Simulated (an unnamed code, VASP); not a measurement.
# SnSeS: VASP beside the unnamed code, part 2 of 2

Aim: how closely do two programs agree when they are given the same cell, functional and k mesh? Of the first pair: The structure shown is the start of the unnamed-code relaxation below; VASP solves that cell, so the two are compared at the walk's first step.

VASP 6.6.1 and the unnamed code.

So far: The structure; the unnamed code: relaxation, RPBE; VASP: single point, RPBE, start cell, pair 1.

## 3. VASP: single point, RPBE, start cell, pair 1 (continued)

Level of this step: RPBE; plane waves and PAW (Sn_d, Se, S) (VASP).

Numbers of over 12 decimals in the logs are rounded to 6 here.

OUTCAR, selected parts (step 3):

```text
ion  position               nearest neighbor table
   1  0.000  0.000  0.318-   3 2.30   3 2.30   3 2.30   2 2.44   2 2.44   2 2.44
   2  0.667  0.333  0.370-   1 2.44   1 2.44   1 2.44
   3  0.333  0.667  0.275-   1 2.30   1 2.30   1 2.30

  LATTYP: Found a hexagonal cell.
 ALAT       =     3.3170260000
 C/A-ratio  =     8.8494624401

 Subroutine GETGRP returns: Found  6 space group operations
 (whereof  6 operations were pure point group operations)

The static configuration has the point symmetry C_3v.

 Found     10 irreducible k-points:

   k-points           NKPTS =     10   k-points in BZ     NKDIM =     10   number of bands    NBANDS=     19

   dimension x,y,z NGX =    24 NGY =   24 NGZ =  192
   dimension x,y,z NGXF=    48 NGYF=   48 NGZF=  384

   ENCUT  =  400.0 eV  29.40 Ry    5.42 a.u.   5.41  5.41 47.87*2*pi/ulx,y,z

   NELECT =      26.0000    total number of electrons

 k-points in reciprocal lattice and weights: Automatic mesh
   0.00000000  0.00000000  0.00000000       0.016
   0.12500000 -0.00000000  0.00000000       0.094
   0.25000000 -0.00000000  0.00000000       0.094
   0.37500000 -0.00000000  0.00000000       0.094
   0.50000000 -0.00000000  0.00000000       0.047
   0.12500000  0.12500000  0.00000000       0.094
   0.25000000  0.12500000  0.00000000       0.188
   0.37500000  0.12500000  0.00000000       0.188
   0.25000000  0.25000000  0.00000000       0.094
   0.37500000  0.25000000  0.00000000       0.094

 dipolmoment           0.000000      0.000000      0.007377 electrons x Angstroem

 average (electrostatic) potential at core
       1-110.0350       2 -60.3406       3 -94.3836

 E-fermi :  -1.8169

 k-point     1 :       0.0000    0.0000    0.0000
  band No.  band energies     occupation
    ...
      9      -5.0559      2.00000
     10      -4.3346      2.00000
     11      -4.3346      2.00000
     12      -2.2831      1.99982
     13      -2.2831      1.99982
     14       0.5910      0.00000
     15       1.4497      0.00000
     16       2.2500      0.00000
     17       2.6151      0.00000
     18       2.7170      0.00000
    ...

 k-point     2 :       0.1250   -0.0000    0.0000
  band No.  band energies     occupation
    ...
      9      -5.7530      2.00000
     10      -4.8671      2.00000
     11      -4.7944      2.00000
     12      -3.6291      2.00000
     13      -2.4328      1.99999
     14       1.1800      0.00000
     15       1.8610      0.00000
     16       2.2439      0.00000
     17       2.7079      0.00000
     18       2.9813      0.00000
    ...

 k-point     3 :       0.2500   -0.0000    0.0000
  band No.  band energies     occupation
    ...
      9      -7.8013      2.00000
     10      -5.6730      2.00000
     11      -5.6196      2.00000
     12      -4.4688      2.00000
     13      -2.7802      2.00000
     14       0.1211      0.00000
     15       2.2158      0.00000
     16       2.7340      0.00000
     17       3.3644      0.00000
     18       3.7994      0.00000
    ...

  Total       20.5447613     20.5447644     16.0428763      0.0000000      0.0000000      0.0000000
  in kB      117.6840214    117.6840393     91.8964291      0.0000000      0.0000000      0.0000000
  external PRESSURE =     109.0881633 kB  Pullay stress =       0.0000000 kB

  energy-cutoff  :      400.00
  volume of cell :      279.70
      direct lattice vectors                 reciprocal lattice vectors
     3.317026000  0.000000000  0.000000000     0.301474875  0.174056587  0.000000000
    -1.658513000  2.872629000  0.000000000     0.000000000  0.348113174  0.000000000
     0.000000000  0.000000000 29.353897000     0.000000000  0.000000000  0.034067027

 POSITION                                       TOTAL-FORCE (eV/Angst)
 -----------------------------------------------------------------------------------
      0.00000      0.00000      9.33650        -0.000000      0.000000      1.431351
      1.65851      0.95754     10.84863         0.000000     -0.000000      5.136848
     -0.00000      1.91509      8.07168        -0.000000      0.000000     -6.568199
 -----------------------------------------------------------------------------------
    total drift:                               -0.000000      0.000000     -0.001662

  FREE ENERGIE OF THE ION-ELECTRON SYSTEM (eV)
  ---------------------------------------------------
  free  energy   TOTEN  =        -8.3947500057 eV

  energy  without entropy=       -8.3947431714  energy(sigma->0) =       -8.39474659

 vacuum level on the upper side and lower side of the slab         2.738         2.598

 total charge
# of ion       s       p       d       tot
------------------------------------------
    1        1.043   1.496  10.381  12.919
    2        1.486   2.547   0.063   4.096
    3        1.362   2.568   0.000   3.930
--------------------------------------------------
tot          3.891   6.611  10.444  20.946

[... 3 further parts left out ...]
```

## 4. Differences

Known differences besides the potentials themselves: the unnamed code cuts the interaction across the vacuum, VASP repeats the sheet with a dipole correction (LDIPOL); the data sets hold 36 valence electrons in the unnamed code (on its default PAW (the set named soft_2) files) and 26 in VASP; the cutoff is 420 eV in the unnamed code and 400 eV in VASP; the unnamed code makes its cores anew for this functional, VASP keeps those of its PBE data sets. Total energies have different zeros and are not compared.

Forces (eV/Å; atoms numbered as in POSCAR):

```csv
atom,"unnamed code x, y, z","VASP x, y, z"
Sn1,"0.000, 0.000, 1.506","0.000, 0.000, 1.431"
Se2,"0.000, 0.000, 5.101","0.000, 0.000, 5.137"
S3,"0.000, 0.000, -6.607","0.000, 0.000, -6.568"
```

The forces differ by 31 meV/Å r.m.s., which is 1.1 % of the r.m.s. force of 2.820 eV/Å (both taken over all components). Where the cell holds vacuum, a pressure given here is an average over it and none of the material.

## 5. The unnamed code: relaxation, RPBE

This run makes the geometry at which the two programs are then compared.

The structure compared here is the end of the unnamed-code relaxation.

This is the run of step 2 again, met here at its other cell.

## 6. VASP: single point, RPBE, relaxed cell, pair 2

The same cell, functional, mesh and smearing now go to VASP, with its own data sets.

Input file INCAR:

```
SYSTEM = SnSeS
PREC = Accurate
ENCUT = 400
EDIFF = 1E-06
NELM = 120
ISMEAR = -1
SIGMA = 0.05
LREAL = .FALSE.
ALGO = Normal
GGA = RP
NBANDS = 19
LORBIT = 11
LWAVE = .FALSE.
LCHARG = .FALSE.
ISIF = 2
LDIPOL = .TRUE.
IDIPOL = 3
DIPOL = 0.5 0.5 0.321
LVHAR = .TRUE.
LASPH = .TRUE.
GGA_COMPAT = .FALSE.
EFERMI = MIDGAP
NELMDL = -8
```

Input file POSCAR:

```
SnSeS
1.0
    3.8245216117      0.0000000033      0.0000000000
   -1.9122608087      3.3121328714      0.0000000000
    0.0000000000      0.0000000000     29.3538970518
Sn Se S
1 1 1
Direct
    0.0000000000      0.0000000000      0.3190823778
    0.6666666667      0.3333333333      0.3741991175
    0.3333333333      0.6666666667      0.2693439907
```

Input file KPOINTS:

```
Automatic mesh
0
Gamma
8 8 1
0 0 0
```

Potentials, in the order of the species: Sn_d, Se and S (PBE family, release 64).

Command:

```console
> mpirun -np 1 vasp_std
```

Log:

```text
[banner, memory and clock lines left out]
running    1 mpi-ranks, on    1 nodes
[...]
[... a notice as in an earlier step ...]

 LDA part: xc-table for (Slater+PW92), standard interpolation
 POSCAR, INCAR and KPOINTS ok, starting setup
[...]
entering main loop
       N       E                     dE             d eps       ncg     rms          rms(c)
DAV:   1     0.165278972345E+03    0.16528E+03   -0.94352E+03   452   0.843E+02
DAV:   2     0.767957758424E+01   -0.15760E+03   -0.15365E+03   507   0.214E+02
DAV:   3    -0.114624177014E+02   -0.19142E+02   -0.19082E+02   474   0.842E+01
DAV:   4    -0.120033191587E+02   -0.54090E+00   -0.53992E+00   519   0.176E+01
[...]
DAV:  22    -0.116208228182E+02   -0.22680E-05   -0.63202E-08   439   0.117E-03    0.171E-03
DAV:  23    -0.116208252639E+02   -0.24457E-05   -0.42617E-08   395   0.978E-04    0.321E-04
DAV:  24    -0.116208262418E+02   -0.97790E-06   -0.96792E-09   396   0.454E-04
   1 F= -.11620826E+02 E0= -.11620824E+02  d E =-.500347E-05
```

Hardware: 1 MPI rank of Intel Xeon 6975P-C (Granite Rapids), shared host.

From OUTCAR (step 6):

```text
  Total       -0.0094967     -0.0094967     -0.0215919     -0.0000000      0.0000000      0.0000000
  in kB       -0.0409198     -0.0409198     -0.0930359     -0.0000000      0.0000000      0.0000000
  external PRESSURE =      -0.0582919 kB  Pullay stress =       0.0000000 kB

 POSITION                                       TOTAL-FORCE (eV/Angst)
 -----------------------------------------------------------------------------------
      0.00000      0.00000      9.36631        -0.000000      0.000000     -0.010607
      1.91226      1.10404     10.98420        -0.000000     -0.000000      0.008031
     -0.00000      2.20809      7.90630         0.000000     -0.000000      0.002576
 -----------------------------------------------------------------------------------
    total drift:                                0.000000      0.000000      0.000338

  FREE ENERGIE OF THE ION-ELECTRON SYSTEM (eV)
  ---------------------------------------------------
  free  energy   TOTEN  =       -11.6208262418 eV

  energy  without entropy=      -11.6208212384  energy(sigma->0) =      -11.62082374

[... 1 part as in an earlier step ...]

[... 2 further parts left out ...]
[key lines of the parts left out:]
E-fermi :  -3.6092
```

## 7. Side by side

What differs besides the data sets and the points named for the pairs above, as far as they apply: the data sets hold 36 valence electrons in the unnamed code (on its default PAW (the set named soft_2) files) and 26 in VASP. Total energies have different zeros and are not compared.

The two programs side by side:

```csv
quantity,unnamed code,VASP,difference
gap on the k mesh (eV),1.043,1.038,+0.005
```

The largest component of a force difference here is 9 meV/Å. A gap on the mesh is an upper bound, since the band edges may lie between its points. Where the cell holds vacuum, a pressure given here is an average over it and none of the material.

## 8. Summary of results

| Property | Result |
| --- | --- |
| r.m.s. force difference (single point, RPBE, start cell, pair 1) | 1.1 % of the r.m.s. force |
| difference in gap on the k mesh (single point, RPBE, relaxed cell, pair 2) | 0.0053 eV |

**Reading.** The r.m.s. force difference is 1.1 % of the r.m.s. force (single point, RPBE, start cell, pair 1), within the 3 % picked in this series as the mark of a large difference. The data sets hold unlike numbers of valence electrons (36 in the unnamed code and 26 in VASP), so part of the differences may come from the potentials. Such differences can come from data sets, numerical settings and the points named under the comparisons, not from the functional's error against experiment.

[Lines on the potential files, build, host, timing and source positions are cut from VASP's logs without a mark.]

[Logs are printed without paths, hosts, clocks, repeated set-up lines and the standing remarks that a program may print on its own settings, such as how far it seeks lower states.]

[Hosts, paths, dates, database ids (printed as entryN), source tags and the programs' standing remarks are cut or masked in the printed files.]

[VASP runs that did not converge can be left out without a line of their own.]
